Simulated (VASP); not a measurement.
# BW2 (I4/mcm) in VASP: further runs

BW2 is run at these levels: PBEsol; tasks: single point, relaxation of shape and atoms at fixed volume.

Everything below comes from runs of VASP 6.6.1. Logs are shortened: lines on timing, memory, paths and dates and some standing lists are left out, and cuts for length are marked.

## 1. The cell of the first run

Symmetry: I4/mcm, No. 140, tetragonal system. Conventional cell: a = 5.645 Å, b = 5.645 Å, c = 4.844 Å, α = 90.00°, β = 90.00°, γ = 90.00°. B (site symmetry 422) has 8 W at 2.42 Å and 2 B at 2.42 Å within 3.2 Å. Within 3.2 Å of W (site symmetry m2m) lie 4 B at 2.42 Å and 11 W at 2.72 to 3.09 Å.

## 2. Single point, PBEsol (12.86 Å³/atom)

Input file INCAR:

```
SYSTEM = BW2
PREC = Accurate
ENCUT = 520
EDIFF = 1E-6
ISMEAR = 0
SIGMA = 0.1
LREAL = .False.
LASPH = .True.
NELM = 60
ALGO = Fast
ISIF = 2
LWAVE = .False.
LCHARG = .False.
GGA = PS
NBANDS = 40
```

Input file KPOINTS:

```
regular mesh
0
Gamma
  10 10 10
  0 0 0
```

Input file POSCAR:

```
BW2
1.0
   -2.8224910523      2.8224910523      2.4218019317
    2.8224910523     -2.8224910523      2.4218019317
    2.8224910523      2.8224910523     -2.4218019317
B W
2 4
Direct
    0.2500000000      0.2500000000      0.0000000000
    0.7500000000      0.7500000000      0.0000000000
    0.6704076823      0.1704076823      0.8408153646
    0.1704076823      0.3295923177      0.5000000000
    0.3295923177      0.8295923177      0.1591846354
    0.8295923177      0.6704076823      0.5000000000
```

Potentials or basis: VASP PAW PBE potentials, release 64 (B, W_sv).

Run with:

```bash
$ cat potpaw_PBE.64/B/POTCAR potpaw_PBE.64/W_sv/POTCAR > POTCAR
$ mpirun -np 1 vasp_std > vasp.out
```

OUTCAR:

```text
SYSTEM = BW2
   PREC = Accurate
   ENCUT = 520
   EDIFF = 1E-6
   ISMEAR = 0
   LREAL = .False.
   LASPH = .True.
   NELM = 60
   ISIF = 2
   GGA = PS

 ion  position               nearest neighbor table
   1  0.250  0.250  0.000-   5 2.42   3 2.42   4 2.42   4 2.42   6 2.42   6 2.42   5 2.42   3 2.42

   2  0.750  0.750  0.000-   5 2.42   3 2.42   6 2.42   6 2.42   4 2.42   4 2.42   3 2.42   5 2.42

   3  0.670  0.170  0.841-   1 2.42   2 2.42   1 2.42   2 2.42   5 2.72   5 2.73   5 2.73   6 2.96
                             4 2.96   4 2.96   6 2.96   6 3.09   4 3.09   4 3.09   6 3.09
   4  0.170  0.330  0.500-   2 2.42   1 2.42   1 2.42   2 2.42   6 2.72   6 2.73   6 2.73   3 2.96
                             5 2.96   5 2.96   3 2.96   3 3.09   5 3.09   3 3.09   5 3.09
   5  0.330  0.830  0.159-   1 2.42   2 2.42   1 2.42   2 2.42   3 2.72   3 2.73   3 2.73   6 2.96
                             4 2.96   6 2.96   4 2.96   4 3.09   6 3.09   6 3.09   4 3.09
   6  0.830  0.670  0.500-   1 2.42   2 2.42   2 2.42   1 2.42   4 2.72   4 2.73   4 2.73   5 2.96
                             3 2.96   3 2.96   5 2.96   5 3.09   3 3.09   3 3.09   5 3.09

  LATTYP: Found a body centered tetragonal cell.
 ALAT       =     5.6449821046
 C/A-ratio  =     0.8580370626

  Lattice vectors:

 A1 = (  -2.8224910523,   2.8224910523,   2.4218019317)
 A2 = (   2.8224910523,  -2.8224910523,   2.4218019317)
 A3 = (   2.8224910523,   2.8224910523,  -2.4218019317)

Analysis of symmetry for initial positions (statically):
=====================================================================
 Subroutine PRICEL returns:
 Original cell was already a primitive cell.

 Routine SETGRP: Setting up the symmetry group for a
 body centered tetragonal supercell.

 Subroutine GETGRP returns: Found 16 space group operations
 (whereof  8 operations were pure point group operations)
 out of a pool of 16 trial point group operations.

The static configuration has the point symmetry C_4h.
 The point group associated with its full space group is D_4h.

Analysis of symmetry for dynamics (positions and initial velocities):
=====================================================================
 Subroutine PRICEL returns:
 Original cell was already a primitive cell.

 Routine SETGRP: Setting up the symmetry group for a
 body centered tetragonal supercell.

 Subroutine GETGRP returns: Found 16 space group operations
 (whereof  8 operations were pure point group operations)
 out of a pool of 16 trial point group operations.

The dynamic configuration has the point symmetry C_4h.
[... 113 lines left out ...]
   NFREE  =      0    steps in history (QN), initial steepest desc. (CG)
   ISIF   =      2    stress and relaxation
   ISYM   =      2    0-nonsym 1-usesym 2-fastsym
   POTIM  = 0.5000    time-step for ionic-motion
   TEBEG  =    0.0;   TEEND  =   0.0 temperature during run
   PSTRESS=    0.0 pullay stress
   NELECT =      62.0000    total number of electrons
   NUPDOWN=      -1.0000    fix difference up-down
   EMIN   =  10.00;   EMAX   =-10.00  energy-range for DOS
   EFERMI =   0.00;   METHOD = LEGACY
   ISMEAR =     0;   SIGMA  =   0.10  broadening in eV -4-tet -1-fermi 0-gaus
   EFERMI_NEDOS =   21; number of points for ismear=-14 and -15
   IALGO  =     68    algorithm
   IMIX   =      4    mixing-type and parameters
     AMIX     =   0.40;   BMIX     =  1.00
     AMIX_MAG =   1.60;   BMIX_MAG =  1.00
  volume/ion in A,a.u.               =      12.86        86.80
  Fermi-wavevector in a.u.,A,eV,Ry     =   1.521893  2.875961 31.513250  2.316159
  Thomas-Fermi vector in A             =   2.630546
   LORBIT       =      0    0 simple, 1 ext, 2 COOP (PROOUT), +10 PAW based schemes
   GGA     = PS    functional components
   LHFCALC =     F    Hartree Fock is set to
   AEXX    =    0.0000 exact exchange contribution
   IVDW    =     0    specifies the selected vdW correction
   LEPSILON=     F    determine dielectric tensor
   LRPA    =     F    only Hartree local field effects (RPA)
 non-spin polarized calculation
 RMM-DIIS sequential band-by-band and
 Gauss-broadening in eV      SIGMA  =   0.10
  energy-cutoff  :      520.00
  volume of cell :       77.17
 maximum number of plane-waves:      2097
   NGX = 17   NGY = 17   NGZ = 17

 number of electron      61.9999999 magnetization

 Free energy of the ion-electron system (eV)
  ---------------------------------------------------
  ext. energy  EPLUGINS =         0.00000000
  ---------------------------------------------------
  free energy    TOTEN  =       -70.85397304 eV

  energy without entropy =      -70.83520341  energy(sigma->0) =      -70.84458823

 E-fermi :  10.6906     XC(G=0): -13.5110

 val. band max:       10.6899392140   @ k =  -0.1000   0.1000   0.0000
 cond. band min:      10.6955342573   @ k =  -0.1000   0.1000   0.1000
 fundamental gap:      0.0055950433
 Fermi energy:        10.6906295262

 k-point     1 :       0.0000    0.0000    0.0000
  band No.  band energies     occupation
      1     -63.5299      2.00000
      2     -63.4619      2.00000
      3     -63.4036      2.00000
      4     -63.4036      2.00000
      5     -27.9983      2.00000
      6     -27.9981      2.00000
[... 1021 lines left out ...]
     39      14.3286      0.00000
     40      14.9310      0.00000

 [... further k-points ...]

------------------------ aborting loop because EDIFF is reached ----------------------------------------

  FORCE on cell =-STRESS in cart. coord.  units (eV):
  Direction    XX          YY          ZZ          XY          YZ          ZX
  --------------------------------------------------------------------------------------
  -------------------------------------------------------------------------------------
  Total       -8.3914671     -8.3914671     -8.4054188      0.0000000      0.0000000      0.0000000
  in kB     -174.2146683   -174.2146683   -174.5043194      0.0000000      0.0000000      0.0000000
  external PRESSURE =    -174.3112187 kB  Pullay stress =       0.0000000 kB

 VOLUME and BASIS-vectors are now :
 -----------------------------------------------------------------------------
  energy-cutoff  :      520.00
  volume of cell :       77.17
      direct lattice vectors                 reciprocal lattice vectors
    -2.822491052  2.822491052  2.421801932     0.000000000  0.177148480  0.206457842
     2.822491052 -2.822491052  2.421801932     0.177148480  0.000000000  0.206457842
     2.822491052  2.822491052 -2.421801932     0.177148480  0.177148480  0.000000000

 POSITION                                       TOTAL-FORCE (eV/Angst)
 -----------------------------------------------------------------------------------
      0.00000      0.00000      1.21090        -0.000000      0.000000     -0.000000
      0.00000      0.00000      3.63270         0.000000     -0.000000     -0.000000
      0.96195      3.78444      0.00000        -0.000728     -0.000728      0.000000
      1.86054      0.96195      0.00000         0.000728     -0.000728     -0.000000
      1.86054     -0.96195      2.42180         0.000728      0.000728     -0.000000
      0.96195      1.86054      2.42180        -0.000728      0.000728     -0.000000
 -----------------------------------------------------------------------------------
    total drift:                                0.000000      0.000000      0.000000

  FREE ENERGIE OF THE ION-ELECTRON SYSTEM (eV)
  ---------------------------------------------------
  free  energy   TOTEN  =       -70.8539730437 eV

  energy  without entropy=      -70.8352034070  energy(sigma->0) =      -70.84458823
```

stdout:

```text
POSCAR found type information on POSCAR B W
 POSCAR found :  2 types and       6 ions
 scaLAPACK will be used
 -----------------------------------------------------------------------------
|                                                                             |
|                                                                             |
|     You enforced a specific xc type in the INCAR file but a different       |
|     I HOPE YOU KNOW WHAT YOU ARE DOING!                                     |
|                                                                             |
 -----------------------------------------------------------------------------

 LDA part: xc-table for (Slater+PW92), standard interpolation
 POSCAR, INCAR and KPOINTS ok, starting setup
 FFT: planning ... GRIDC
 FFT: planning ... GRID_SOFT
 FFT: planning ... GRID
 WAVECAR not read
 entering main loop
```

Run time: 4.3 min. Hardware: 1 thread of AMD EPYC 9R45 (Zen 5), shared host; peak memory 0.34 GiB.

Results:

```yaml
Free_energy: -70.8540 eV
Pressure: -17.4 GPa
Band_gap_on_the_k_mesh: zero (bands 31 and 32 overlap by 0.84 eV)
```

Caveat: the cell stands under tension; the PAW data sets were made with another functional, which shifts forces and pressure a little; spin-orbit coupling is left out, which moves the levels of the heavy elements.

## 3. Single point, PBEsol (13.35 Å³/atom)

This run uses another cell than the first one, of 13.35 Å³/atom.

Input file INCAR:

```
SYSTEM = BW2
PREC = Accurate
ENCUT = 520
EDIFF = 1E-7
ISMEAR = 0
SIGMA = 0.1
LREAL = .False.
LASPH = .True.
NELM = 80
ALGO = Fast
ISIF = 2
LWAVE = .False.
LCHARG = .True.
GGA = PS
LELF = .True.
LVHAR = .True.
NBANDS = 40
```

Input file KPOINTS:

```
Automatic mesh
0
Gamma
  10 10 10
  0 0 0
```

Input file POSCAR:

```
BW2
1.0
   -2.8575565944      2.8575565944      2.4518895800
    2.8575565944     -2.8575565944      2.4518895800
    2.8575565944      2.8575565944     -2.4518895800
B W
2 4
Direct
    0.2500000000      0.2500000000      0.0000000000
    0.7500000000      0.7500000000      0.0000000000
    0.6707990880      0.1707990880      0.8415981760
    0.1707990880      0.3292009120      0.5000000000
    0.3292009120      0.8292009120      0.1584018240
    0.8292009120      0.6707990880      0.5000000000
```

Potentials or basis: VASP PAW PBE potentials, release 64 (B, W_sv).

Run with:

```bash
$ cat potpaw_PBE.64/B/POTCAR potpaw_PBE.64/W_sv/POTCAR > POTCAR
$ mpirun -np 1 vasp_std > vasp.out
```

It took 4.8 min on 1 thread of AMD EPYC 9R45 (Zen 5), shared host; peak memory 0.35 GiB.

The run converged. Its results:

* Free energy: -70.4511 eV
* Pressure: -26.7 GPa
* Band gap on the k mesh: zero (bands 31 and 32 overlap by 0.79 eV)

Levels at points of the mesh, in eV from the Fermi level:
```
           k point  band 28  band 29  band 30  band 31  band 32  band 33  band 34  band 35
(0.00, 0.00, 0.00)    -2.60    -1.45    -1.07     0.03     0.75     0.75     1.20     2.15
(0.50, 0.00, 0.00)    -2.61    -1.72    -1.72     0.29     0.29     1.74     1.74     2.26
(0.50, 0.50, 0.00)    -2.10    -1.09    -0.52    -0.46     0.27     0.28     0.56     2.43
(0.50, 0.50, 0.50)    -1.72    -1.72    -1.66    -0.98     0.04     0.04     0.28     1.17
```

Caveat: the cell stands under tension; the PAW data sets were made with another functional, which shifts forces and pressure a little; spin-orbit coupling is left out, which moves the levels of the heavy elements.

(Continued in part 2 of 2.)
